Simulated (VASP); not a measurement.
# ScPd (Pm-3m) in VASP: further runs

The runs below take ScPd through relaxation of the atoms, with r2SCAN.

All numbers are computed with VASP 6.6.1; they aren't measurements. Logs are shortened: lines on timing, memory, paths and dates and some standing lists are left out, and cuts for length are marked.

## Step 1: The cell of the first run

The structure is cubic, space group Pm-3m (No. 221). The conventional cell has a = 3.253 Å, b = 3.253 Å, c = 3.253 Å, α = 90.00°, β = 90.00°, γ = 90.00°. Sc (site symmetry m-3m) has 8 Pd at 2.82 Å and 6 Sc at 3.25 Å within 3.7 Å. Pd (site symmetry m-3m) has 8 Sc at 2.82 Å and 6 Pd at 3.25 Å within 3.7 Å.

## Step 2: Relaxation of the atoms, r2SCAN

POSCAR

```
ScPd
1.0
    3.2534300100      0.0000000000      0.0000000000
    0.0000000000      3.2534300100      0.0000000000
    0.0000000000      0.0000000000      3.2534300100
Sc Pd
1 1
Direct
    0.5000000000      0.5000000000      0.5000000000
    0.0000000000      0.0000000000      0.0000000000
```

INCAR.step1

```
  PREC = Accurate
  ENCUT = 520
  ISMEAR = -1
  SIGMA = 0.1
  LREAL = False
  LASPH = True
  NELM = 60
  GGA = PE
  ALGO = Normal
  EDIFF = 1E-4
  LWAVE = True
  LCHARG = False
```

INCAR.step2

```
  PREC = Accurate
  ENCUT = 520
  EDIFF = 1E-6
  ISMEAR = -1
  SIGMA = 0.1
  LREAL = False
  LASPH = True
  NELM = 60
  ALGO = Normal
  ISIF = 2
  LWAVE = False
  LCHARG = False
  METAGGA = R2SCAN
  LMIXTAU = True
  IBRION = 2
  NSW = 50
  EDIFFG = -0.01
  ISTART = 1
```

KPOINTS

```
regular mesh
0
Gamma
  10 10 10
```

Potentials or basis: VASP PAW PBE potentials, release 64 (Sc_sv, Pd).

Launch:

```
$ cat potpaw_PBE.64/Sc_sv/POTCAR potpaw_PBE.64/Pd/POTCAR > POTCAR
$ cp INCAR.step1 INCAR
$ mpirun -np 1 vasp_std > vasp.out
$ cp INCAR.step2 INCAR
$ mpirun -np 1 vasp_std > vasp.out
```

OUTCAR:

```text
PREC = Accurate
   ENCUT = 520
   EDIFF = 1E-6
   ISMEAR = -1
   LREAL = False
   LASPH = True
   NELM = 60
   ISIF = 2
   METAGGA = R2SCAN
   IBRION = 2
   NSW = 50
   EDIFFG = -0.01
   ISTART = 1

 ion  position               nearest neighbor table
   1  0.500  0.500  0.500-   2 2.82   2 2.82   2 2.82   2 2.82   2 2.82   2 2.82   2 2.82   2 2.82

   2  0.000  0.000  0.000-   1 2.82   1 2.82   1 2.82   1 2.82   1 2.82   1 2.82   1 2.82   1 2.82

  LATTYP: Found a simple cubic cell.
 ALAT       =     3.2534300100

  Lattice vectors:

 A1 = (   3.2534300100,   0.0000000000,   0.0000000000)
 A2 = (   0.0000000000,   3.2534300100,   0.0000000000)
 A3 = (   0.0000000000,   0.0000000000,   3.2534300100)

Analysis of symmetry for initial positions (statically):
=====================================================================
 Subroutine PRICEL returns:
 Original cell was already a primitive cell.

 Routine SETGRP: Setting up the symmetry group for a
 simple cubic supercell.

 Subroutine GETGRP returns: Found 48 space group operations
 (whereof 48 operations were pure point group operations)
 out of a pool of 48 trial point group operations.

The static configuration has the point symmetry O_h .

Analysis of symmetry for dynamics (positions and initial velocities):
=====================================================================
 Subroutine PRICEL returns:
 Original cell was already a primitive cell.

 Routine SETGRP: Setting up the symmetry group for a
 simple cubic supercell.

 Subroutine GETGRP returns: Found 48 space group operations
 (whereof 48 operations were pure point group operations)
 out of a pool of 48 trial point group operations.

The dynamic configuration has the point symmetry O_h .

 Subroutine INISYM returns: Found 48 space group operations
 (whereof 48 operations are pure point group operations),
 and found     1 'primitive' translations

----------------------------------------------------------------------------------------

                                     Primitive cell

  volume of cell :      34.4369

  direct lattice vectors                    reciprocal lattice vectors
     3.253430010  0.000000000  0.000000000     0.307367915  0.000000000  0.000000000
     0.000000000  3.253430010  0.000000000     0.000000000  0.307367915  0.000000000
     0.000000000  0.000000000  3.253430010     0.000000000  0.000000000  0.307367915

  length of vectors
     3.253430010  3.253430010  3.253430010     0.307367915  0.307367915  0.307367915

  position of ions in fractional coordinates (direct lattice)
     0.500000000  0.500000000  0.500000000
     0.000000000  0.000000000  0.000000000

  ion indices of the primitive-cell ions
   primitive index   ion index
                 1           1
                 2           2

----------------------------------------------------------------------------------------

 KPOINTS: regular mesh

Automatic generation of k-mesh.
 Grid dimensions read from file:
 generate k-points for:   10   10   10

 Generating k-lattice:

  Cartesian coordinates                     Fractional coordinates (reciprocal lattice)
     0.030736792  0.000000000  0.000000000     0.100000000  0.000000000  0.000000000
     0.000000000  0.030736792  0.000000000     0.000000000  0.100000000  0.000000000
     0.000000000  0.000000000  0.030736792     0.000000000  0.000000000  0.100000000

  Length of vectors
     0.030736792  0.030736792  0.030736792

  Shift w.r.t. Gamma in fractional coordinates (k-lattice)
     0.000000000  0.000000000  0.000000000

 Subroutine IBZKPT returns following result:
 ===========================================

 Found     56 irreducible k-points:

 Following reciprocal coordinates:
            Coordinates               Weight
  0.000000  0.000000  0.000000      1.000000
  0.100000  0.000000  0.000000      6.000000
  0.200000  0.000000  0.000000      6.000000
  0.300000  0.000000  0.000000      6.000000
  0.400000  0.000000  0.000000      6.000000
  0.500000  0.000000  0.000000      3.000000
[... 16 lines left out ...]
  0.200000  0.100000  0.100000     24.000000
  0.300000  0.100000  0.100000     24.000000
 [... further k-points ...]
   k-points           NKPTS =     56   k-points in BZ     NKDIM =     56   number of bands    NBANDS=     14
   number of dos      NEDOS =    301   number of ions     NIONS =      2
   total plane-waves  NPLWV =  13824
   dimension x,y,z NGX =    24 NGY =   24 NGZ =   24
   dimension x,y,z NGXF=    48 NGYF=   48 NGZF=   48
   ions per type =               1   1
   NGX,Y,Z   is equivalent  to a cutoff of  12.26, 12.26, 12.26 a.u.
   NGXF,Y,Z  is equivalent  to a cutoff of  24.53, 24.53, 24.53 a.u.
 SYSTEM =  unknown system
   PREC   = accura    normal or accurate (medium, high low for compatibility)
   ISTART =      1    job   : 0-new  1-cont  2-samecut
   ICHARG =      0    charge: 1-file 2-atom 10-const
   ISPIN  =      1    spin polarized calculation?
   LNONCOLLINEAR =      F non collinear calculations
   LSORBIT =      F    spin-orbit coupling
   LASPH  =      T    aspherical Exc in radial PAW
   ENCUT  =  520.0 eV  38.22 Ry    6.18 a.u.   6.05  6.05  6.05*2*pi/ulx,y,z
   NELM   =     60;   NELMIN=  2; NELMDL=  0     # of ELM steps
   EDIFF  = 0.1E-05   stopping-criterion for ELM
   LREAL  =      F    real-space projection
   EDIFFG = -.1E-01   stopping-criterion for IOM
   NSW    =     50    number of steps for IOM
   IBRION =      2    ionic relax: 0-MD 1-quasi-New 2-CG
   NFREE  =      1    steps in history (QN), initial steepest desc. (CG)
   ISIF   =      2    stress and relaxation
   ISYM   =      2    0-nonsym 1-usesym 2-fastsym
   POTIM  = 0.5000    time-step for ionic-motion
   TEBEG  =    0.0;   TEEND  =   0.0 temperature during run
   PSTRESS=    0.0 pullay stress
   NELECT =      21.0000    total number of electrons
   NUPDOWN=      -1.0000    fix difference up-down
   EMIN   =  10.00;   EMAX   =-10.00  energy-range for DOS
   EFERMI =   0.00;   METHOD = LEGACY
   ISMEAR =    -1;   SIGMA  =   0.10  broadening in eV -4-tet -1-fermi 0-gaus
   EFERMI_NEDOS =   21; number of points for ismear=-14 and -15
   IALGO  =     38    algorithm
   IMIX   =      4    mixing-type and parameters
     AMIX     =   0.40;   BMIX     =  1.00
     AMIX_MAG =   1.60;   BMIX_MAG =  1.00
  volume/ion in A,a.u.               =      17.22       116.20
  Fermi-wavevector in a.u.,A,eV,Ry     =   1.388267  2.623445 26.222323  1.927286
  Thomas-Fermi vector in A             =   2.512410
   LORBIT       =      0    0 simple, 1 ext, 2 COOP (PROOUT), +10 PAW based schemes
   METAGGA = R2SCAN    functional components
   LHFCALC =     F    Hartree Fock is set to
   AEXX    =    0.0000 exact exchange contribution
   IVDW    =     0    specifies the selected vdW correction
   LEPSILON=     F    determine dielectric tensor
   LRPA    =     F    only Hartree local field effects (RPA)
 conjugate gradient relaxation of ions
 non-spin polarized calculation
  energy-cutoff  :      520.00
  volume of cell :       34.44
 maximum number of plane-waves:       952
   NGX = 13   NGY = 13   NGZ = 13

 number of electron      20.9999998 magnetization

 Free energy of the ion-electron system (eV)
  ---------------------------------------------------
  ext. energy  EPLUGINS =         0.00000000
  ---------------------------------------------------
  free energy    TOTEN  =       -36.14871861 eV

  energy without entropy =      -36.09519604  energy(sigma->0) =      -36.12195732

 E-fermi :   7.8194     XC(G=0): -12.7790

 val. band max:        7.8126430154   @ k =   0.4000   0.4000   0.3000
 cond. band min:       7.8340774086   @ k =   0.4000   0.3000   0.3000
 fundamental gap:      0.0214343932
 Fermi energy:         7.8194016558

 k-point     1 :       0.0000    0.0000    0.0000
  band No.  band energies     occupation
      1     -44.1830      2.00000
      2     -21.7381      2.00000
      3     -21.7381      2.00000
      4     -21.7381      2.00000
      5       0.5000      2.00000
      6       2.6356      2.00000
      7       2.6356      2.00000
      8       4.6473      2.00000
      9       4.6473      2.00000
     10       4.6473      2.00000
     11       9.1635      0.00000
     12       9.1635      0.00000
     13      11.3306      0.00000
     14      11.3306      0.00000

 k-point     2 :       0.1000    0.0000    0.0000
  band No.  band energies     occupation
      1     -44.1808      2.00000
      2     -21.7620      2.00000
      3     -21.7367      2.00000
      4     -21.7367      2.00000
      5       0.6845      2.00000
      6       2.6962      2.00000
      7       2.7391      2.00000
      8       4.6137      2.00000
      9       4.6137      2.00000
     10       4.6732      2.00000
     11       9.0581      0.00001
     12       9.1841      0.00000
     13      11.0213      0.00000
     14      11.0213      0.00000

 k-point     3 :       0.2000    0.0000    0.0000
  band No.  band energies     occupation
      1     -44.1750      2.00000
      2     -21.8241      2.00000
      3     -21.7330      2.00000
      4     -21.7330      2.00000
      5       1.2089      2.00000
      6       2.8641      2.00000
      7       3.0292      2.00000
      8       4.5278      2.00000
      9       4.5278      2.00000
     10       4.7424      2.00000
     11       8.7728      0.00014
     12       9.1429      0.00000
     13      10.3893      0.00000
     14      10.3893      0.00000
[... 324 lines left out ...]
 k-point    23 :       0.2000    0.1000    0.1000
  band No.  band energies     occupation
      1     -44.1708      2.00000
      2     -21.8197      2.00000
      3     -21.7551      2.00000
      4     -21.7526      2.00000
      5       1.5306      2.00000
      6       3.0215      2.00000
      7       3.1627      2.00000
      8       4.4230      2.00000
      9       4.4248      2.00000
     10       4.7091      2.00000
     11       8.8935      0.00004
     12       9.1001      0.00001
     13       9.9130      0.00000
     14      10.3285      0.00000

 k-point    24 :       0.3000    0.1000    0.1000
  band No.  band energies     occupation
      1     -44.1638      2.00000
      2     -21.8937      2.00000
      3     -21.7487      2.00000
      4     -21.7479      2.00000
      5       2.2117      2.00000
      6       3.2206      2.00000
      7       3.5499      2.00000
      8       4.2984      2.00000
      9       4.3919      2.00000
     10       4.7003      2.00000
     11       8.6391      0.00055
     12       8.6591      0.00045
     13       9.7224      0.00000
     14       9.7823      0.00000

 [... further k-points ...]

------------------------ aborting loop because EDIFF is reached ----------------------------------------

  FORCE on cell =-STRESS in cart. coord.  units (eV):
  Direction    XX          YY          ZZ          XY          YZ          ZX
  --------------------------------------------------------------------------------------
  -------------------------------------------------------------------------------------
  Total        1.2382451      1.2382451      1.2382451     -0.0000000     -0.0000000     -0.0000000
  in kB       57.6093262     57.6093262     57.6093262     -0.0000000     -0.0000000     -0.0000000
  external PRESSURE =      57.6093262 kB  Pullay stress =       0.0000000 kB

 VOLUME and BASIS-vectors are now :
 -----------------------------------------------------------------------------
  energy-cutoff  :      520.00
  volume of cell :       34.44
      direct lattice vectors                 reciprocal lattice vectors
     3.253430010  0.000000000  0.000000000     0.307367915  0.000000000  0.000000000
     0.000000000  3.253430010  0.000000000     0.000000000  0.307367915  0.000000000
     0.000000000  0.000000000  3.253430010     0.000000000  0.000000000  0.307367915

 POSITION                                       TOTAL-FORCE (eV/Angst)
 -----------------------------------------------------------------------------------
      1.62672      1.62672      1.62672         0.000000      0.000000      0.000000
      0.00000      0.00000      0.00000         0.000000      0.000000      0.000000
 -----------------------------------------------------------------------------------
    total drift:                                0.000000      0.000000     -0.000000

  FREE ENERGIE OF THE ION-ELECTRON SYSTEM (eV)
  ---------------------------------------------------
  free  energy   TOTEN  =       -36.1487186053 eV

  energy  without entropy=      -36.0951960381  energy(sigma->0) =      -36.12195732

 reached required accuracy - stopping structural energy minimisation
```

Run time: 39 s. Hardware: 1 thread of AMD EPYC 9R45 (Zen 5), shared host; peak memory 0.14 GiB.

What came out:

| Item | Value |
| --- | --- |
| Free energy | -36.1487 eV |
| Pressure after relaxing | 5.8 GPa |
| Band gap on the k mesh | zero (an odd number of electrons rules out a gap without spin polarisation) |

Final structure:
```
Sc Pd
1.0
     3.25343    0.00000    0.00000
     0.00000    3.25343    0.00000
     0.00000    0.00000    3.25343
Sc Pd
1 1
Direct
  0.50000 0.50000 0.50000
  0.00000 0.00000 0.00000
```

Caveat: the relaxation stopped at its first step, so nothing moved; the PAW data sets were made with another functional, which shifts forces and pressure a little.

## Step 3: Relaxation of the atoms, r2SCAN

This run uses another cell than the first one, of 17.58 Å³/atom.

POSCAR

```
ScPd
1.0
    3.2758681700      0.0000000000      0.0000000000
    0.0000000000      3.2758681700      0.0000000000
    0.0000000000      0.0000000000      3.2758681700
Sc Pd
1 1
Direct
    0.5000000000      0.5000000000      0.5000000000
    0.0000000000      0.0000000000      0.0000000000
```

INCAR.step1

```
PREC     = Accurate       # precision mode
ENCUT    = 520            # plane-wave cutoff, eV
ISMEAR   = -1             # smearing method
SIGMA    = 0.1            # smearing width, eV
LREAL    = False          # projectors in reciprocal space
LASPH    = True           # aspherical terms in the spheres
NELM     = 100            # most SCF steps
GGA      = PE             # functional
ALGO     = Normal         # electronic algorithm
EDIFF    = 1E-4           # SCF threshold, eV
LWAVE    = True           # write WAVECAR
LCHARG   = False          # write CHGCAR
```

INCAR.step2

```
PREC     = Accurate       # precision mode
ENCUT    = 520            # plane-wave cutoff, eV
EDIFF    = 1E-6           # SCF threshold, eV
ISMEAR   = -1             # smearing method
SIGMA    = 0.1            # smearing width, eV
LREAL    = False          # projectors in reciprocal space
LASPH    = True           # aspherical terms in the spheres
NELM     = 100            # most SCF steps
ALGO     = Normal         # electronic algorithm
ISIF     = 2              # what is computed and relaxed
LWAVE    = False          # write WAVECAR
LCHARG   = False          # write CHGCAR
METAGGA  = R2SCAN         # meta-GGA
LMIXTAU  = True         
IBRION   = 2              # ionic algorithm
NSW      = 50             # ionic steps
EDIFFG   = -0.01          # ionic threshold
ISTART   = 1
```

KPOINTS is that of step 2.

Potentials or basis: VASP PAW PBE potentials, release 64 (Sc_sv, Pd).

Launch:

```
$ cat potpaw_PBE.64/Sc_sv/POTCAR potpaw_PBE.64/Pd/POTCAR > POTCAR
$ cp INCAR.step1 INCAR
$ mpirun -np 1 vasp_std > vasp.out
$ cp INCAR.step2 INCAR
$ mpirun -np 1 vasp_std > vasp.out
```

Run time: 39 s. Hardware: 1 thread of AMD EPYC 9R45 (Zen 5), shared host; peak memory 0.14 GiB.

Results (log left out):

| Quantity | Value |
| --- | --- |
| Free energy | -36.1683 eV |
| Pressure after relaxing | 2.9 GPa |
| Band gap on the k mesh | zero (an odd number of electrons rules out a gap without spin polarisation) |

Final structure:
```yaml
crystal:
  lattice:
    - [3.27587, 0.00000, 0.00000]
    - [0.00000, 3.27587, 0.00000]
    - [0.00000, 0.00000, 3.27587]
  atoms:
    - { symbol: Sc, position: [0.50000, 0.50000, 0.50000] }
    - { symbol: Pd, position: [0.00000, 0.00000, 0.00000] }
```

Levels at points of the mesh, in eV from the Fermi level:
```tsv
k point	band 6	band 7	band 8	band 9	band 10	band 11	band 12	band 13	band 14
(0.00, 0.00, 0.00)	-5.04	-5.04	-3.10	-3.10	-3.10	1.33	1.33	3.44	3.44
(0.50, 0.00, 0.00)	-4.31	-3.42	-3.42	-3.18	-2.82	-0.82	0.15	1.43	1.43
(0.50, 0.50, 0.00)	-4.99	-3.92	-3.92	-2.15	-0.60	0.52	0.52	1.82	3.25
(0.50, 0.50, 0.50)	-4.31	-4.31	-2.11	-2.11	-1.25	-1.25	-1.25	3.91	3.91
```

Caveat: the relaxation stopped at its first step, so nothing moved; the PAW data sets were made with another functional, which shifts forces and pressure a little.

The gap in the log of VASP goes by the Fermi energy; the results here count the filled bands.